Which functional should set the lattice of a palladium model when strains of a per cent or so are what you want to study? The question arises from "Conjugated dual size effect of core-shell particles synergizes bimetallic catalysis" (2023, doi:10.1038/s41467-023-36147-2), in which thin palladium shells were grown on gold particles. X-ray absorption gave a Pd–Pd distance of 2.77 Å in a shell of about three layers, against 2.74 Å for palladium foil. The authors also find signs that gold and palladium mix to some extent at the interface, so the difference need not be strain alone. A functional that misses the bulk bond by more than this 0.03 Å can't be compared with such a shell directly. Bulk fcc palladium is the place to find out, since its one bond length is fixed by its one lattice constant.

The experimental distance is quoted as the reference for fits of EXAFS, the ripples in absorption above the Pd K edge; such fits include the phase shifts of the scattering. The foil's uncorrected Fourier-transform peak at 2.5 Å is not a bond length. The main text leaves open whether 2.74 Å was fitted to the foil's own spectrum or taken over from earlier work, and it attaches no error to the value. A layer thickness of 0.224 nm, which the paper cites, also implies about 2.74 Å if read as the (111) spacing. The handbook lattice constant, recalled as 3.89 Å, gives 2.75 Å instead. Both targets are used below.

A semilocal density functional is the natural level for a simple metal's bond length. LDA usually binds too tightly and PBE somewhat too weakly; RPBE, designed with adsorption energies in mind, goes further in PBE's direction. PBEsol and AM05 were built to do better for solids. D3(BJ) adds pairwise dispersion to PBE, and r2SCAN adds the kinetic-energy density, generally at a higher price in large cells. VASP 6.6.1 gave these results:

quantity                              level                                                                           computed  measured  computed − measured
Pd–Pd nearest-neighbour distance (Å)  PBE, coarse k mesh, 300 eV, fewer-electron or softer datasets where they exist  2.790     2.74      +0.050 (+1.8 %)
                                      LDA                                                                             2.716               −0.024 (−0.9 %)
                                      PBE                                                                             2.786               +0.046 (+1.7 %)
                                      PBE+D3(BJ)                                                                      2.749               +0.009 (+0.3 %)
                                      PBEsol                                                                          2.739               −0.001 (0.0 %)
                                      r2SCAN                                                                          2.767               +0.027 (+1.0 %)
                                      RPBE                                                                            2.812               +0.072 (+2.6 %)
                                      AM05                                                                            2.736               −0.004 (−0.2 %)

Against 2.74 Å, PBEsol and AM05 agree within 0.004 Å and PBE+D3(BJ) within 0.009 Å. LDA is too short by 0.024 Å and r2SCAN too long by 0.027 Å, each nearly the whole shell effect. PBE and RPBE exceed it, at 0.046 and 0.072 Å.

The calculation has static nuclei; the foil vibrates. Zero-point and thermal motion typically lengthen a metal's lattice by 0.1 to 0.5 %, here roughly 0.003 to 0.014 Å, so the fair static target lies that much below the measured one. This makes the misses of PBE, RPBE and r2SCAN worse and LDA's smaller. If the handbook bond is the right starting point, the allowance brings it to between about 2.74 and 2.75 Å: close to PBE+D3(BJ) if the allowance is small, close to PBEsol and AM05 if it is large. Under either target PBEsol and AM05 remain good choices, and nothing here separates them. LDA and r2SCAN can't be ordered, because their order depends on the target and on the size of the allowance.

The PBE+D3(BJ) result needs some caution. The correction shortens PBE's bond by 0.037 Å, using atom-pair coefficients that treat screening by conduction electrons only crudely. Theory gives no assurance that the same balance will hold in gold or at a strained interface.

The paper's own bulk calculation, with optB86b-vdW and a 500 eV cutoff, gave a lattice constant of 3.904 Å, or a bond of about 2.76 Å, which it calls close to experiment. That is fair: it lies between PBE+D3(BJ) and r2SCAN here. The paper also gives 2.79 Å for clean Pd(111), which does not follow from that constant, and I can't say why.

Setting up the calculation takes little. In the RPBE run below, ISIF = 3 frees the cell, GGA = RP selects the functional, and ENCUT and the 16×16×16 mesh control the numerical accuracy. Methfessel–Paxton smearing of 0.1 eV handles the partly filled bands.

The input:

    === INCAR ===
      PREC = Accurate
      ENCUT = 600
      EDIFF = 1E-7
      ISMEAR = 1
      SIGMA = 0.1
      LREAL = False
      LASPH = True
      NELM = 80
      ALGO = Normal
      ISIF = 3
      LWAVE = False
      LCHARG = False
      GGA = RP
      IBRION = 2
      NSW = 90
      EDIFFG = -0.005
    === KPOINTS ===
    Automatic mesh
    0
    Gamma
      16 16 16
    === POSCAR ===
    Pd
    1.0
       -0.0000000000      1.9885573570      1.9885573570
        1.9885573570      0.0000000000      1.9885573570
        1.9885573570      1.9885573570      0.0000000000
      Pd
         1
    Direct
         0.0000000000000000    0.0000000000000000    0.0000000000000000
    === PAW datasets ===
    Pd (PBE set)

Command:

    mpirun -np 1 vasp_std > vasp.out

Output ([...] marks what is left out):

    --- OSZICAR ---
    N       E                     dE             d eps       ncg     rms          rms(c)
    [...]
    DAV:  11    -0.462762723227E+01    0.22446E-06   -0.31746E-08  2352   0.151E-03    0.252E-04
    DAV:  12    -0.462762717447E+01    0.57804E-07   -0.48902E-09  1383   0.763E-04
       1 F= -.46276272E+01 E0= -.46274498E+01  d E =-.462763E+01
    --- OUTCAR ---
    The static configuration has the point symmetry O_h .
     Subroutine INISYM returns: Found 48 space group operations
     Found    145 irreducible k-points:
       k-points           NKPTS =    145   k-points in BZ     NKDIM =    145   number of bands    NBANDS=      9
    [...]
      in kB        0.3940158      0.3940158      0.3940158      0.0000000      0.0000000     -0.0000000
      external PRESSURE =       0.3940158 kB  Pullay stress =       0.0000000 kB
    [...]
     VOLUME and BASIS-vectors are now :
      energy-cutoff  :      600.00
      volume of cell :       15.73
          direct lattice vectors                 reciprocal lattice vectors
         0.000000000  1.988557357  1.988557357    -0.251438561  0.251438561  0.251438561
         1.988557357  0.000000000  1.988557357     0.251438561 -0.251438561  0.251438561
         1.988557357  1.988557357  0.000000000     0.251438561  0.251438561 -0.251438561
    [...]
     POSITION                                       TOTAL-FORCE (eV/Angst)
          0.00000      0.00000      0.00000         0.000000      0.000000      0.000000
    [...]
      FREE ENERGIE OF THE ION-ELECTRON SYSTEM (eV)
      free  energy   TOTEN  =        -4.6276271745 eV
      energy  without entropy=       -4.6270950813  energy(sigma->0) =       -4.62744981
    [...]
     reached required accuracy - stopping structural energy minimisation
    [...]

The run used 40 s of wall time (39 s of CPU time) on 1 MPI rank of AMD EPYC 7R43 64, shared host; peak memory 0.13 GiB.

This is a second relaxation, started from the result of the first so that the plane-wave basis fits the new cell. It stops after one ionic step. The bond is the length of a primitive lattice vector: 1.988557357 Å times √2, or 2.812 Å. The remaining pressure of 0.394 kB is far too small to matter in a metal this stiff.

The AM05 run shows the earlier stage, starting from a database cell with looser thresholds.

The input, as changes against the previous one (- removed, + added):

    -INCAR: EDIFF = 1E-7
    -INCAR: EDIFFG = -0.005
    +INCAR: EDIFF = 1E-6
    +INCAR: EDIFFG = -0.01
    -INCAR: GGA = RP
    +INCAR: GGA = AM
    -POSCAR: -0.00000 1.98856 1.98856
    -POSCAR: 1.98856 0.00000 1.98856
    -POSCAR: 1.98856 1.98856 0.00000
    +POSCAR: 0.00000 1.94650 1.94650
    +POSCAR: 1.94650 0.00000 1.94650
    +POSCAR: 1.94650 1.94650 0.00000

Command:

    mpirun -np 1 vasp_std > vasp.out

Output ([...] marks what is left out):

    --- OSZICAR ---
       1 F= -.56583718E+01 E0= -.56583670E+01  d E =-.565837E+01
       2 F= -.56528801E+01 E0= -.56529308E+01  d E =0.549166E-02
       3 F= -.56615977E+01 E0= -.56616155E+01  d E =-.322590E-02
    --- OUTCAR ---
    The static configuration has the point symmetry O_h .
     Subroutine INISYM returns: Found 48 space group operations
     Found    145 irreducible k-points:
       k-points           NKPTS =    145   k-points in BZ     NKDIM =    145   number of bands    NBANDS=      9
    [...]
      in kB       -0.2675010     -0.2675010     -0.2675010      0.0000000      0.0000000     -0.0000000
      external PRESSURE =      -0.2675010 kB  Pullay stress =       0.0000000 kB
    [...]
     VOLUME and BASIS-vectors are now :
      energy-cutoff  :      600.00
      volume of cell :       14.48
          direct lattice vectors                 reciprocal lattice vectors
         0.000000000  1.934349774  1.934349774    -0.258484793  0.258484793  0.258484793
         1.934349774  0.000000000  1.934349774     0.258484793 -0.258484793  0.258484793
         1.934349774  1.934349774 -0.000000000     0.258484793  0.258484793 -0.258484793
    [...]
     POSITION                                       TOTAL-FORCE (eV/Angst)
          0.00000      0.00000      0.00000         0.000000     -0.000000     -0.000000
    [...]
      FREE ENERGIE OF THE ION-ELECTRON SYSTEM (eV)
      free  energy   TOTEN  =        -5.6615976787 eV
      energy  without entropy=       -5.6616512355  energy(sigma->0) =       -5.66161553
    [...]
     reached required accuracy - stopping structural energy minimisation
    [...]

It took 33 s of wall time (32 s of CPU time) on 1 MPI rank of Intel Xeon Platinum 8488C (Sapphire Rapids), shared host; peak memory 0.17 GiB.

Three ionic steps shrink the vector component from 1.94650 to 1.934349774 Å, which already gives the tabled 2.736 Å. The middle step raises the energy; it is a trial step of the minimiser, and the third step lies below the first.

No level here needed more than a few minutes of CPU time on one process, so for bulk palladium there is no reason to economise. The coarse PBE run, with an 8×8×8 mesh and 300 eV, still came within 0.004 Å of the full PBE value. That is enough to expose PBE's error, but not to choose between PBEsol and AM05, which differ by 0.003 Å. At that scale the PBE-made frozen core, used for both, could also matter. The inputs request neither spin polarisation nor spin–orbit coupling; I would expect both to change this bond only slightly, but these runs don't test that.

For a shell on gold, then, I would start with PBEsol or AM05 and check gold with the same functional. The mismatch between the two metals sets the strain, and a good palladium constant doesn't guarantee it: the paper reports 5.5 % calculated against 4.9 % measured. If adsorption energies call for RPBE, build the slab at RPBE's own lattice constant of 3.977 Å. Placing it on the measured lattice would compress it by over 2 %, an artificial strain larger than the lengthening seen in the three-layer shell. Strains should be taken as differences within one functional, never between a computed shell and a measured foil.

The largest doubt concerns the measured number, not the functionals. PBEsol at 2.739 Å and PBE+D3(BJ) at 2.749 Å differ by one unit in the last digit of 2.74 Å. Until it is clear how that value was obtained and how far its last digit can be trusted, PBEsol's miss of 0.001 Å is no measure of its accuracy.

3 further measured values of the paper are not compared: no like quantity was computed, the conditions lie outside the computed range, the units could not be converted, or the value follows from others.
